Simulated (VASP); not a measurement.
# GeSe (Fm-3m) in VASP: further runs, part 2 of 2

VASP 6.6.1.

**5. Single point, PBE, spin-orbit coupling, no magnetisation**

Input file INCAR:

```
SYSTEM = GeSe
PREC = Accurate ; ENCUT = 400
EDIFF = 1E-7 ; ISMEAR = 0
SIGMA = 0.02 ; LREAL = .FALSE.
LASPH = .TRUE. ; NELM = 100
ALGO = Normal ; ISIF = 2
LWAVE = .FALSE. ; LCHARG = .FALSE.
MAGMOM = 0 0 0 0 0 0 ; LORBIT = 11
LSORBIT = .TRUE. ; GGA_COMPAT = .FALSE.
GGA = PE ; NBANDS = 36
```

Input file KPOINTS:

```
Automatic mesh
0
G
  7 7 7
  0 0 0
```

Input file POSCAR:

```
GeSe
1.0
    0.0000000000      2.8084536552      2.8084536552
    2.8084536552      0.0000000000      2.8084536552
    2.8084536552      2.8084536552      0.0000000000
Se Ge
1 1
Direct
    0.5000000000      0.5000000000      0.5000000000
    0.0000000000      0.0000000000      0.0000000000
```

Potentials or basis: VASP PAW PBE potentials, release 64 (Se, Ge_d).

On the command line:

```sh
cat potpaw_PBE.64/Se/POTCAR potpaw_PBE.64/Ge_d/POTCAR > POTCAR
mpirun -np 1 vasp_ncl > vasp.out
```

OUTCAR:

```text
SYSTEM = GeSe
   PREC = Accurate
   ENCUT = 400
   EDIFF = 1E-7
   ISMEAR = 0
   LREAL = .FALSE.
   LASPH = .TRUE.
   NELM = 100
   ISIF = 2
   LORBIT = 11
   LSORBIT = .TRUE.
   GGA = PE

 Found     20 irreducible k-points:

 Following reciprocal coordinates:
            Coordinates               Weight
  0.000000  0.000000  0.000000      1.000000
  0.142857  0.000000  0.000000      8.000000
  0.285714  0.000000  0.000000      8.000000
  0.428571  0.000000  0.000000      8.000000
  0.142857  0.142857  0.000000      6.000000
  0.285714  0.142857  0.000000     24.000000
   k-points           NKPTS =     20   k-points in BZ     NKDIM =     20   number of bands    NBANDS=     36
   number of dos      NEDOS =    301   number of ions     NIONS =      2
   total plane-waves  NPLWV =  21952
   dimension x,y,z NGX =    28 NGY =   28 NGZ =   28
   dimension x,y,z NGXF=    56 NGYF=   56 NGZF=   56
   ions per type =               1   1
   NGX,Y,Z   is equivalent  to a cutoff of  11.72, 11.72, 11.72 a.u.
   NGXF,Y,Z  is equivalent  to a cutoff of  23.44, 23.44, 23.44 a.u.
 SYSTEM =  GeSe
   PREC   = accura    normal or accurate (medium, high low for compatibility)
   ISTART =      0    job   : 0-new  1-cont  2-samecut
   ICHARG =      2    charge: 1-file 2-atom 10-const
   ISPIN  =      1    spin polarized calculation?
   LNONCOLLINEAR =      T non collinear calculations
   LSORBIT =      T    spin-orbit coupling
   LASPH  =      T    aspherical Exc in radial PAW
   ENCUT  =  400.0 eV  29.40 Ry    5.42 a.u.   6.48  6.48  6.48*2*pi/ulx,y,z
   NELM   =    100;   NELMIN=  2; NELMDL= -5     # of ELM steps
   EDIFF  = 0.1E-06   stopping-criterion for ELM
   LREAL  =      F    real-space projection
   EDIFFG = 0.1E-05   stopping-criterion for IOM
   NSW    =      0    number of steps for IOM
   IBRION =     -1    ionic relax: 0-MD 1-quasi-New 2-CG
   NFREE  =      0    steps in history (QN), initial steepest desc. (CG)
   ISIF   =      2    stress and relaxation
   ISYM   =      2    0-nonsym 1-usesym 2-fastsym
   POTIM  = 0.5000    time-step for ionic-motion
[... 289 lines left out ...]
      0.00000      0.00000      0.00000        -0.000000      0.000000     -0.000000
 -----------------------------------------------------------------------------------
    total drift:                               -0.000000      0.000000      0.000000

  FREE ENERGIE OF THE ION-ELECTRON SYSTEM (eV)
  ---------------------------------------------------
  free  energy   TOTEN  =        -8.4738320442 eV

  energy  without entropy=       -8.4738320442  energy(sigma->0) =       -8.47383204

 Spin-Orbit-Coupling matrix elements

 Ion:    1  E_soc:     -0.0398399
 l=   1
     0.0000000    -0.0066431    -0.0066431
    -0.0066431     0.0000000    -0.0066431
    -0.0066431    -0.0066431     0.0000000
 l=   2
     0.0000000    -0.0000011     0.0000000    -0.0000011     0.0000042
    -0.0000011     0.0000000     0.0000031    -0.0000011     0.0000010
     0.0000000     0.0000031     0.0000000     0.0000031     0.0000000
    -0.0000011    -0.0000011     0.0000031     0.0000000     0.0000010
     0.0000042     0.0000010     0.0000000     0.0000010     0.0000000
 l=   3
     0.0000000     0.0000000     0.0000000     0.0000000     0.0000000     0.0000000     0.0000000
     0.0000000     0.0000000     0.0000000     0.0000000     0.0000000     0.0000000     0.0000000
     0.0000000     0.0000000     0.0000000     0.0000000     0.0000000     0.0000000     0.0000000
     0.0000000     0.0000000     0.0000000     0.0000000     0.0000000     0.0000000     0.0000000
     0.0000000     0.0000000     0.0000000     0.0000000     0.0000000     0.0000000     0.0000000
     0.0000000     0.0000000     0.0000000     0.0000000     0.0000000     0.0000000     0.0000000
     0.0000000     0.0000000     0.0000000     0.0000000     0.0000000     0.0000000     0.0000000

 Ion:    2  E_soc:     -0.0149671
 l=   1
     0.0000000    -0.0015635    -0.0015635
    -0.0015635     0.0000000    -0.0015635
    -0.0015635    -0.0015635     0.0000000
 l=   2
     0.0000000    -0.0001848     0.0000000    -0.0001848    -0.0007461
    -0.0001848     0.0000000    -0.0005596    -0.0001848    -0.0001865
     0.0000000    -0.0005596     0.0000000    -0.0005596     0.0000000
    -0.0001848    -0.0001848    -0.0005596     0.0000000    -0.0001865
    -0.0007461    -0.0001865     0.0000000    -0.0001865     0.0000000
 l=   3
     0.0000000     0.0000000     0.0000000     0.0000000     0.0000000     0.0000000     0.0000000
     0.0000000     0.0000000     0.0000000     0.0000000     0.0000000     0.0000000     0.0000000
     0.0000000     0.0000000     0.0000000     0.0000000     0.0000000     0.0000000     0.0000000
     0.0000000     0.0000000     0.0000000     0.0000000     0.0000000     0.0000000     0.0000000
     0.0000000     0.0000000     0.0000000     0.0000000     0.0000000     0.0000000     0.0000000
     0.0000000     0.0000000     0.0000000     0.0000000     0.0000000     0.0000000     0.0000000
     0.0000000     0.0000000     0.0000000     0.0000000     0.0000000     0.0000000     0.0000000

 total charge

# of ion       s       p       d       tot
------------------------------------------
    1        1.478   2.285   0.036   3.800
    2        1.350   0.712  10.023  12.086
--------------------------------------------------
tot          2.829   2.998  10.059  15.886

 magnetization (x)

# of ion       s       p       d       tot
------------------------------------------
    1        0.000   0.000   0.000   0.000
    2        0.000   0.000   0.000   0.000
--------------------------------------------------
tot          0.000   0.000   0.000   0.000

 magnetization (y)

# of ion       s       p       d       tot
------------------------------------------
    1        0.000   0.000   0.000   0.000
    2        0.000  -0.000  -0.000  -0.000
--------------------------------------------------
tot          0.000   0.000  -0.000  -0.000

 magnetization (z)

# of ion       s       p       d       tot
------------------------------------------
    1        0.000   0.000   0.000   0.000
    2        0.000   0.000  -0.000  -0.000
--------------------------------------------------
tot          0.000   0.000  -0.000  -0.000
```

OSZICAR:

```text
N       E                     dE             d eps       ncg     rms          rms(c)
DAV:   1     0.165443457238E+03    0.16544E+03   -0.76117E+03  1860   0.210E+03
DAV:   2     0.200458137894E+02   -0.14540E+03   -0.13632E+03  1448   0.603E+02
DAV:   3    -0.729933617123E+01   -0.27345E+02   -0.26869E+02  1628   0.128E+02
DAV:   4    -0.854000545249E+01   -0.12407E+01   -0.12379E+01  1736   0.315E+01
DAV:   5    -0.856067235616E+01   -0.20667E-01   -0.20664E-01  1672   0.469E+00    0.315E+00
DAV:   6    -0.846983607989E+01    0.90836E-01   -0.17247E-01  1948   0.288E+00    0.189E+00
DAV:   7    -0.847209319275E+01   -0.22571E-02   -0.47267E-02  1696   0.104E+00    0.924E-01
DAV:   8    -0.847361255524E+01   -0.15194E-02   -0.40033E-03  1796   0.702E-01    0.407E-01
DAV:   9    -0.847383702951E+01   -0.22447E-03   -0.30812E-04  1600   0.123E-01    0.885E-02
DAV:  10    -0.847381027140E+01    0.26758E-04   -0.28991E-04  2004   0.193E-01    0.271E-02
DAV:  11    -0.847383088073E+01   -0.20609E-04   -0.69102E-05  1624   0.509E-02    0.707E-03
DAV:  12    -0.847383206163E+01   -0.11809E-05   -0.44622E-06  1836   0.241E-02    0.156E-03
DAV:  13    -0.847383204424E+01    0.17392E-07   -0.29264E-07  1836   0.640E-03
   1 F= -.84738320E+01 E0= -.84738320E+01  d E =-.132814E-34  mag=    -0.0000     0.0000     0.0000
```

It took 56 s on 1 thread of AMD EPYC 7R13 (Zen 3), shared host; peak memory 0.22 GiB.

The run converged, but some of its settings lie outside the range that counts as converged, so its numbers aren't taken as properties of the crystal.

Results:

| Item | Value |
| --- | --- |
| Free energy | -8.4738 eV |
| Pressure | 1.2 GPa |
| Valence electrons inside the program's atomic spheres | Se 3.80; Ge 12.09 |

**6. Single point, PBE, spin-orbit coupling, no magnetisation**

Edit INCAR of step 5 so:

```diff
@@ -1,3 +1,3 @@
 SYSTEM = GeSe
-PREC = Accurate ; ENCUT = 400
+PREC = Accurate ; ENCUT = 600
 EDIFF = 1E-7 ; ISMEAR = 0
```

Input file KPOINTS:

```
Automatic mesh
0
G
  6 6 6
  0 0 0
```

POSCAR is that of step 5.

Potentials or basis: VASP PAW PBE potentials, release 64 (Se, Ge_d).

On the command line:

```sh
cat potpaw_PBE.64/Se/POTCAR potpaw_PBE.64/Ge_d/POTCAR > POTCAR
mpirun -np 1 vasp_ncl > vasp.out
```

OUTCAR:

```text
SYSTEM = GeSe
   PREC = Accurate
   ENCUT = 600
   EDIFF = 1E-7
   ISMEAR = 0
   LREAL = .FALSE.
   LASPH = .TRUE.
   NELM = 100
   ISIF = 2
   LORBIT = 11
   LSORBIT = .TRUE.
   GGA = PE

 Found     16 irreducible k-points:

 Following reciprocal coordinates:
            Coordinates               Weight
  0.000000  0.000000  0.000000      1.000000
  0.166667  0.000000  0.000000      8.000000
  0.333333  0.000000  0.000000      8.000000
  0.500000  0.000000  0.000000      4.000000
  0.166667  0.166667  0.000000      6.000000
[... 355 lines left out ...]
    -0.0001855    -0.0001855    -0.0005607     0.0000000    -0.0001869
    -0.0007476    -0.0001869     0.0000000    -0.0001869     0.0000000
 l=   3
     0.0000000     0.0000000     0.0000000     0.0000000     0.0000000     0.0000000     0.0000000
     0.0000000     0.0000000     0.0000000     0.0000000     0.0000000     0.0000000     0.0000000
     0.0000000     0.0000000     0.0000000     0.0000000     0.0000000     0.0000000     0.0000000
     0.0000000     0.0000000     0.0000000     0.0000000     0.0000000     0.0000000     0.0000000
     0.0000000     0.0000000     0.0000000     0.0000000     0.0000000     0.0000000     0.0000000
     0.0000000     0.0000000     0.0000000     0.0000000     0.0000000     0.0000000     0.0000000
     0.0000000     0.0000000     0.0000000     0.0000000     0.0000000     0.0000000     0.0000000

 total charge

# of ion       s       p       d       tot
------------------------------------------
    1        1.483   2.279   0.036   3.798
    2        1.343   0.718  10.023  12.083
--------------------------------------------------
tot          2.826   2.996  10.059  15.881

 magnetization (x)

# of ion       s       p       d       tot
------------------------------------------
    1        0.000   0.000   0.000   0.000
    2       -0.000  -0.000  -0.000  -0.000
--------------------------------------------------
tot         -0.000  -0.000  -0.000  -0.000

 magnetization (y)

# of ion       s       p       d       tot
------------------------------------------
    1        0.000  -0.000   0.000  -0.000
    2        0.000  -0.000  -0.000  -0.000
--------------------------------------------------
tot          0.000  -0.000  -0.000  -0.000

 magnetization (z)

# of ion       s       p       d       tot
------------------------------------------
    1       -0.000   0.000   0.000  -0.000
    2        0.000   0.000  -0.000  -0.000
--------------------------------------------------
tot         -0.000   0.000  -0.000  -0.000
```

stdout:

```text
POSCAR found type information on POSCAR SeGe
 POSCAR found :  2 types and       2 ions
 scaLAPACK will be used
 LDA part: xc-table for (Slater+PW92), standard interpolation
 POSCAR, INCAR and KPOINTS ok, starting setup
 FFT: planning ... GRIDC
 FFT: planning ... GRID_SOFT
 FFT: planning ... GRID
 WAVECAR not read
 entering main loop
```

Wall time 56 s (1 thread of AMD EPYC 7R13 (Zen 3), shared host); peak memory 0.29 GiB.

The run converged, but some of its settings lie outside the range that counts as converged, so its numbers aren't taken as properties of the crystal.

What came out:

| Property | Result |
| --- | --- |
| Free energy | -8.4747 eV |
| Pressure | 1.3 GPa |
| Valence electrons inside the program's atomic spheres | Se 3.80; Ge 12.08 |
